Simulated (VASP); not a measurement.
# Ca3PPb (Pm-3m) in VASP: notebook

Ca3PPb is run at these levels: PBE, r2SCAN; tasks: single point.

Everything below comes from runs of VASP 6.6.1. Logs are shortened: lines on timing, memory, paths and dates and some standing lists are left out, and cuts for length are marked.

**1. The cell of the first run**

Symmetry: Pm-3m, No. 221, cubic system. Conventional cell: a = 5.821 Å, b = 5.821 Å, c = 5.821 Å, α = 90.00°, β = 90.00°, γ = 90.00°. Within 3.8 Å of Pb (site symmetry m-3m) lie 6 Ca at 2.91 Å. Within 3.8 Å of Ca (site symmetry 4/mmm) lie 2 Pb at 2.91 Å. P (site symmetry m-3m) has 12 Ca at 4.12 Å and 8 Pb at 5.04 Å within 5.4 Å.

**2. Single point, PBE**

INCAR

```
SYSTEM = Ca3PPb
PREC = Accurate
ENCUT = 520
EDIFF = 1E-7
ISMEAR = -1
SIGMA = 0.05
LREAL = .FALSE.
LASPH = .TRUE.
NELM = 60
ALGO = Normal
ISIF = 2
LWAVE = .FALSE.
LCHARG = .TRUE.
GGA = PE
LELF = .TRUE.
LVHAR = .TRUE.
NBANDS = 32
```

KPOINTS

```
regular mesh
0
G
  4 4 4
  0 0 0
```

POSCAR

```
Ca3PPb
1.0
    5.8209212349      0.0000000000      0.0000000000
    0.0000000000      5.8209212349      0.0000000000
    0.0000000000      0.0000000000      5.8209212349
Pb Ca P
1 3 1
Direct
    0.5000000000      0.5000000000      0.5000000000
    0.5000000000      0.5000000000      0.0000000000
    0.5000000000      0.0000000000      0.5000000000
    0.0000000000      0.5000000000      0.5000000000
    0.0000000000      0.0000000000      0.0000000000
```

Potentials or basis: VASP PAW PBE potentials, release 64 (Pb_d, Ca_sv, P).

Command:

```
$ cat potpaw_PBE.64/Pb_d/POTCAR potpaw_PBE.64/Ca_sv/POTCAR potpaw_PBE.64/P/POTCAR > POTCAR
$ mpirun -np 1 vasp_std > vasp.out
```

OUTCAR:

```text
SYSTEM = Ca3PPb
   PREC = Accurate
   ENCUT = 520
   EDIFF = 1E-7
   ISMEAR = -1
   LREAL = .FALSE.
   LASPH = .TRUE.
   NELM = 60
   ISIF = 2
   GGA = PE

 ion  position               nearest neighbor table
   1  0.500  0.500  0.500-   2 2.91   3 2.91   4 2.91   2 2.91   3 2.91   4 2.91
   2  0.500  0.500  0.000-   1 2.91   1 2.91
   3  0.500  0.000  0.500-   1 2.91   1 2.91
   4  0.000  0.500  0.500-   1 2.91   1 2.91
   5  0.000  0.000  0.000-

  LATTYP: Found a simple cubic cell.
 ALAT       =     5.8209212349

  Lattice vectors:

 A1 = (   5.8209212349,   0.0000000000,   0.0000000000)
 A2 = (   0.0000000000,   5.8209212349,   0.0000000000)
 A3 = (   0.0000000000,   0.0000000000,   5.8209212349)

Analysis of symmetry for initial positions (statically):
=====================================================================
 Subroutine PRICEL returns:
 Original cell was already a primitive cell.

 Routine SETGRP: Setting up the symmetry group for a
 simple cubic supercell.

 Subroutine GETGRP returns: Found 48 space group operations
[... 9 lines left out ...]

 Routine SETGRP: Setting up the symmetry group for a
 simple cubic supercell.

 Subroutine GETGRP returns: Found 48 space group operations
[... 11 lines left out ...]
                                     Primitive cell

  volume of cell :     197.2310

  direct lattice vectors                    reciprocal lattice vectors
     5.820921235  0.000000000  0.000000000     0.171794113  0.000000000  0.000000000
     0.000000000  5.820921235  0.000000000     0.000000000  0.171794113  0.000000000
     0.000000000  0.000000000  5.820921235     0.000000000  0.000000000  0.171794113

  length of vectors
     5.820921235  5.820921235  5.820921235     0.171794113  0.171794113  0.171794113

  position of ions in fractional coordinates (direct lattice)
     0.500000000  0.500000000  0.500000000
     0.500000000  0.500000000  0.000000000
     0.500000000  0.000000000  0.500000000
     0.000000000  0.500000000  0.500000000
     0.000000000  0.000000000  0.000000000

  ion indices of the primitive-cell ions
   primitive index   ion index
                 1           1
                 2           2
                 3           3
                 4           4
                 5           5

----------------------------------------------------------------------------------------

 KPOINTS: regular mesh

Automatic generation of k-mesh.
 Grid dimensions read from file:
 generate k-points for:    4    4    4

 Generating k-lattice:

  Cartesian coordinates                     Fractional coordinates (reciprocal lattice)
     0.042948528  0.000000000  0.000000000     0.250000000  0.000000000  0.000000000
     0.000000000  0.042948528  0.000000000     0.000000000  0.250000000  0.000000000
     0.000000000  0.000000000  0.042948528     0.000000000  0.000000000  0.250000000

  Length of vectors
     0.042948528  0.042948528  0.042948528

  Shift w.r.t. Gamma in fractional coordinates (k-lattice)
     0.000000000  0.000000000  0.000000000

 Subroutine IBZKPT returns following result:
 ===========================================

 Found     10 irreducible k-points:

 Following reciprocal coordinates:
            Coordinates               Weight
  0.000000  0.000000  0.000000      1.000000
  0.250000  0.000000  0.000000      6.000000
  0.500000  0.000000  0.000000      3.000000
  0.250000  0.250000  0.000000     12.000000
  0.500000  0.250000  0.000000     12.000000
  0.500000  0.500000  0.000000      3.000000
  0.250000  0.250000  0.250000      8.000000
  0.500000  0.250000  0.250000     12.000000
  0.500000  0.500000  0.250000      6.000000
  0.500000  0.500000  0.500000      1.000000
   k-points           NKPTS =     10   k-points in BZ     NKDIM =     10   number of bands    NBANDS=     32
   number of dos      NEDOS =    301   number of ions     NIONS =      5
   total plane-waves  NPLWV = 110592
   dimension x,y,z NGX =    48 NGY =   48 NGZ =   48
   dimension x,y,z NGXF=    96 NGYF=   96 NGZF=   96
   ions per type =               1   3   1
   NGX,Y,Z   is equivalent  to a cutoff of  13.71, 13.71, 13.71 a.u.
   NGXF,Y,Z  is equivalent  to a cutoff of  27.42, 27.42, 27.42 a.u.
 SYSTEM =  Ca3PPb
   PREC   = accura    normal or accurate (medium, high low for compatibility)
   ISTART =      0    job   : 0-new  1-cont  2-samecut
   ICHARG =      2    charge: 1-file 2-atom 10-const
   ISPIN  =      1    spin polarized calculation?
   LNONCOLLINEAR =      F non collinear calculations
   LSORBIT =      F    spin-orbit coupling
   LASPH  =      T    aspherical Exc in radial PAW
   ENCUT  =  520.0 eV  38.22 Ry    6.18 a.u.  10.82 10.82 10.82*2*pi/ulx,y,z
   NELM   =     60;   NELMIN=  2; NELMDL= -5     # of ELM steps
   EDIFF  = 0.1E-06   stopping-criterion for ELM
   LREAL  =      F    real-space projection
   EDIFFG = 0.1E-05   stopping-criterion for IOM
   NSW    =      0    number of steps for IOM
   IBRION =     -1    ionic relax: 0-MD 1-quasi-New 2-CG
   NFREE  =      0    steps in history (QN), initial steepest desc. (CG)
   ISIF   =      2    stress and relaxation
   ISYM   =      2    0-nonsym 1-usesym 2-fastsym
   POTIM  = 0.5000    time-step for ionic-motion
   TEBEG  =    0.0;   TEEND  =   0.0 temperature during run
   PSTRESS=    0.0 pullay stress
   NELECT =      49.0000    total number of electrons
   NUPDOWN=      -1.0000    fix difference up-down
   EMIN   =  10.00;   EMAX   =-10.00  energy-range for DOS
   EFERMI =   0.00;   METHOD = LEGACY
   ISMEAR =    -1;   SIGMA  =   0.05  broadening in eV -4-tet -1-fermi 0-gaus
   EFERMI_NEDOS =   21; number of points for ismear=-14 and -15
   IALGO  =     38    algorithm
   IMIX   =      4    mixing-type and parameters
     AMIX     =   0.40;   BMIX     =  1.00
     AMIX_MAG =   1.60;   BMIX_MAG =  1.00
  volume/ion in A,a.u.               =      39.45       266.20
  Fermi-wavevector in a.u.,A,eV,Ry     =   1.029157  1.944825 14.410814  1.059165
  Thomas-Fermi vector in A             =   2.163191
   LORBIT       =      0    0 simple, 1 ext, 2 COOP (PROOUT), +10 PAW based schemes
   GGA     = PE    functional components
   LHFCALC =     F    Hartree Fock is set to
   AEXX    =    0.0000 exact exchange contribution
   IVDW    =     0    specifies the selected vdW correction
   LEPSILON=     F    determine dielectric tensor
   LRPA    =     F    only Hartree local field effects (RPA)
 non-spin polarized calculation
  energy-cutoff  :      520.00
  volume of cell :      197.23
 maximum number of plane-waves:      5400
 NGX is ok and might be reduce to    48
   NGX = 21   NGY = 21   NGZ = 21

 number of electron      49.0000007 magnetization

 Free energy of the ion-electron system (eV)
  ---------------------------------------------------
  ext. energy  EPLUGINS =         0.00000000
  ---------------------------------------------------
  free energy    TOTEN  =       -14.34415186 eV

  energy without entropy =      -14.32026269  energy(sigma->0) =      -14.33220727

 E-fermi :   1.7283     XC(G=0):  -7.7654

 val. band max:        1.7043346385   @ k =   0.2500   0.2500   0.0000
 cond. band min:       1.9091213008   @ k =   0.2500   0.2500   0.0000
 fundamental gap:      0.2047866623
 Fermi energy:         1.7283132194

 k-point     1 :       0.0000    0.0000    0.0000
  band No.  band energies     occupation
      1     -39.7192      2.00000
      2     -39.7120      2.00000
      3     -39.7120      2.00000
      4     -20.7605      2.00000
      5     -20.7605      2.00000
      6     -20.7605      2.00000
[... 24 lines left out ...]
     31       3.4258      0.00000
     32       5.2276      0.00000

 k-point     2 :       0.2500    0.0000    0.0000
  band No.  band energies     occupation
      1     -39.7182      2.00000
      2     -39.7128      2.00000
      3     -39.7120      2.00000
      4     -20.7570      2.00000
      5     -20.7566      2.00000
      6     -20.7566      2.00000
[... 24 lines left out ...]
     31       3.9750      0.00000
     32       5.0403      0.00000

 k-point     3 :       0.5000    0.0000    0.0000
  band No.  band energies     occupation
      1     -39.7168      2.00000
      2     -39.7139      2.00000
      3     -39.7120      2.00000
      4     -20.7507      2.00000
      5     -20.7507      2.00000
      6     -20.7475      2.00000
[... 24 lines left out ...]
     31       4.3663      0.00000
     32       4.8353      0.00000

 k-point     4 :       0.2500    0.2500    0.0000
  band No.  band energies     occupation
      1     -39.7174      2.00000
      2     -39.7130      2.00000
      3     -39.7125      2.00000
      4     -20.7623      2.00000
      5     -20.7530      2.00000
      6     -20.7496      2.00000
[... 24 lines left out ...]
     31       4.4259      0.00000
     32       5.1659      0.00000

 k-point     5 :       0.5000    0.2500    0.0000
  band No.  band energies     occupation
      1     -39.7160      2.00000
      2     -39.7139      2.00000
      3     -39.7126      2.00000
      4     -20.7611      2.00000
      5     -20.7517      2.00000
      6     -20.7475      2.00000
[... 24 lines left out ...]
     31       4.5629      0.00000
     32       4.7168      0.00000

 k-point     6 :       0.5000    0.5000    0.0000
  band No.  band energies     occupation
      1     -39.7144      2.00000
      2     -39.7139      2.00000
      3     -39.7139      2.00000
      4     -20.7682      2.00000
      5     -20.7544      2.00000
      6     -20.7438      2.00000
[... 24 lines left out ...]
     31       4.4901      0.00000
     32       5.0234      0.00000

 k-point     7 :       0.2500    0.2500    0.2500
  band No.  band energies     occupation
      1     -39.7166      2.00000
      2     -39.7130      2.00000
      3     -39.7130      2.00000
      4     -20.7656      2.00000
      5     -20.7560      2.00000
      6     -20.7560      2.00000
[... 24 lines left out ...]
     31       4.2798      0.00000
     32       4.9749      0.00000

 k-point     8 :       0.5000    0.2500    0.2500
  band No.  band energies     occupation
      1     -39.7154      2.00000
      2     -39.7139      2.00000
      3     -39.7130      2.00000
      4     -20.7620      2.00000
      5     -20.7619      2.00000
      6     -20.7598      2.00000
[... 24 lines left out ...]
     31       4.6711      0.00000
     32       4.7438      0.00000

 k-point     9 :       0.5000    0.5000    0.2500
  band No.  band energies     occupation
      1     -39.7142      2.00000
      2     -39.7139      2.00000
      3     -39.7139      2.00000
      4     -20.7682      2.00000
      5     -20.7670      2.00000
      6     -20.7608      2.00000
[... 24 lines left out ...]
     31       4.4758      0.00000
     32       4.6868      0.00000

 k-point    10 :       0.5000    0.5000    0.5000
  band No.  band energies     occupation
      1     -39.7139      2.00000
      2     -39.7139      2.00000
      3     -39.7139      2.00000
      4     -20.7810      2.00000
      5     -20.7681      2.00000
      6     -20.7681      2.00000
[... 24 lines left out ...]
     31       4.5066      0.00000
     32       4.5066      0.00000

------------------------ aborting loop because EDIFF is reached ----------------------------------------

  FORCE on cell =-STRESS in cart. coord.  units (eV):
  Direction    XX          YY          ZZ          XY          YZ          ZX
  --------------------------------------------------------------------------------------
  -------------------------------------------------------------------------------------
  Total       -0.0111516     -0.0111516     -0.0111516     -0.0000000     -0.0000000      0.0000000
  in kB       -0.0905881     -0.0905881     -0.0905881     -0.0000000     -0.0000000      0.0000000
  external PRESSURE =      -0.0905881 kB  Pullay stress =       0.0000000 kB

 VOLUME and BASIS-vectors are now :
 -----------------------------------------------------------------------------
  energy-cutoff  :      520.00
  volume of cell :      197.23
      direct lattice vectors                 reciprocal lattice vectors
     5.820921235  0.000000000  0.000000000     0.171794113  0.000000000  0.000000000
     0.000000000  5.820921235  0.000000000     0.000000000  0.171794113  0.000000000
     0.000000000  0.000000000  5.820921235     0.000000000  0.000000000  0.171794113

 POSITION                                       TOTAL-FORCE (eV/Angst)
 -----------------------------------------------------------------------------------
      2.91046      2.91046      2.91046         0.000000      0.000000      0.000000
      2.91046      2.91046      0.00000         0.000000      0.000000      0.000000
      2.91046      0.00000      2.91046         0.000000      0.000000      0.000000
      0.00000      2.91046      2.91046         0.000000      0.000000      0.000000
      0.00000      0.00000      0.00000         0.000000      0.000000      0.000000
 -----------------------------------------------------------------------------------
    total drift:                                0.000000     -0.000000     -0.000000

  FREE ENERGIE OF THE ION-ELECTRON SYSTEM (eV)
  ---------------------------------------------------
  free  energy   TOTEN  =       -14.3441518551 eV

  energy  without entropy=      -14.3202626938  energy(sigma->0) =      -14.33220727
```

Run time: 47 s. Hardware: 1 thread of Intel Xeon Platinum 8488C (Sapphire Rapids), shared host; peak memory 0.34 GiB.

What came out:

```yaml
Free_energy: -14.3442 eV
Pressure: 0.0 GPa
```

Caveat: spin-orbit coupling is left out, which moves the levels of the heavy elements.

**3. Single point, r2SCAN**

POSCAR is that of step 2.

INCAR.step1

```
PREC = Accurate
ENCUT = 520
ISMEAR = -1
SIGMA = 0.1
LREAL = False
LASPH = True
NELM = 60
NBANDS = 32
GGA = PE
ALGO = Normal
EDIFF = 1E-4
LWAVE = True
LCHARG = False
```

INCAR.step2

```
PREC = Accurate
ENCUT = 520
EDIFF = 1E-6
ISMEAR = -1
SIGMA = 0.1
LREAL = False
LASPH = True
NELM = 60
ALGO = Normal
ISIF = 2
LWAVE = False
LCHARG = True
METAGGA = R2SCAN
LMIXTAU = True
LELF = True
LVHAR = True
NBANDS = 32
ISTART = 1
```

KPOINTS

```
Automatic mesh
0
Gamma
  5 5 5
```

Potentials or basis: VASP PAW PBE potentials, release 64 (Pb_d, Ca_sv, P).

Command:

```
$ cat potpaw_PBE.64/Pb_d/POTCAR potpaw_PBE.64/Ca_sv/POTCAR potpaw_PBE.64/P/POTCAR > POTCAR
$ cp INCAR.step1 INCAR
$ mpirun -np 1 vasp_std > vasp.out
$ cp INCAR.step2 INCAR
$ mpirun -np 1 vasp_std > vasp.out
```

It took 2.8 min on 1 thread of Intel Xeon Platinum 8488C (Sapphire Rapids), shared host; peak memory 0.39 GiB.

Results (log left out):

| Item | Value |
| --- | --- |
| Free energy | -86.5597 eV |
| Pressure | -0.2 GPa |

Levels at points of the mesh, in eV from the Fermi level:
| k point | band 21 | band 22 | band 23 | band 24 | band 25 | band 26 | band 27 | band 28 | band 29 | band 30 |
| --- | --- | --- | --- | --- | --- | --- | --- | --- | --- | --- |
| (0.00, 0.00, 0.00) | -0.85 | -0.85 | 0.61 | 0.69 | 0.69 | 0.69 | 1.64 | 1.64 | 1.96 | 1.96 |

Caveat: the PAW data sets were made with another functional, which shifts forces and pressure a little; spin-orbit coupling is left out, which moves the levels of the heavy elements.
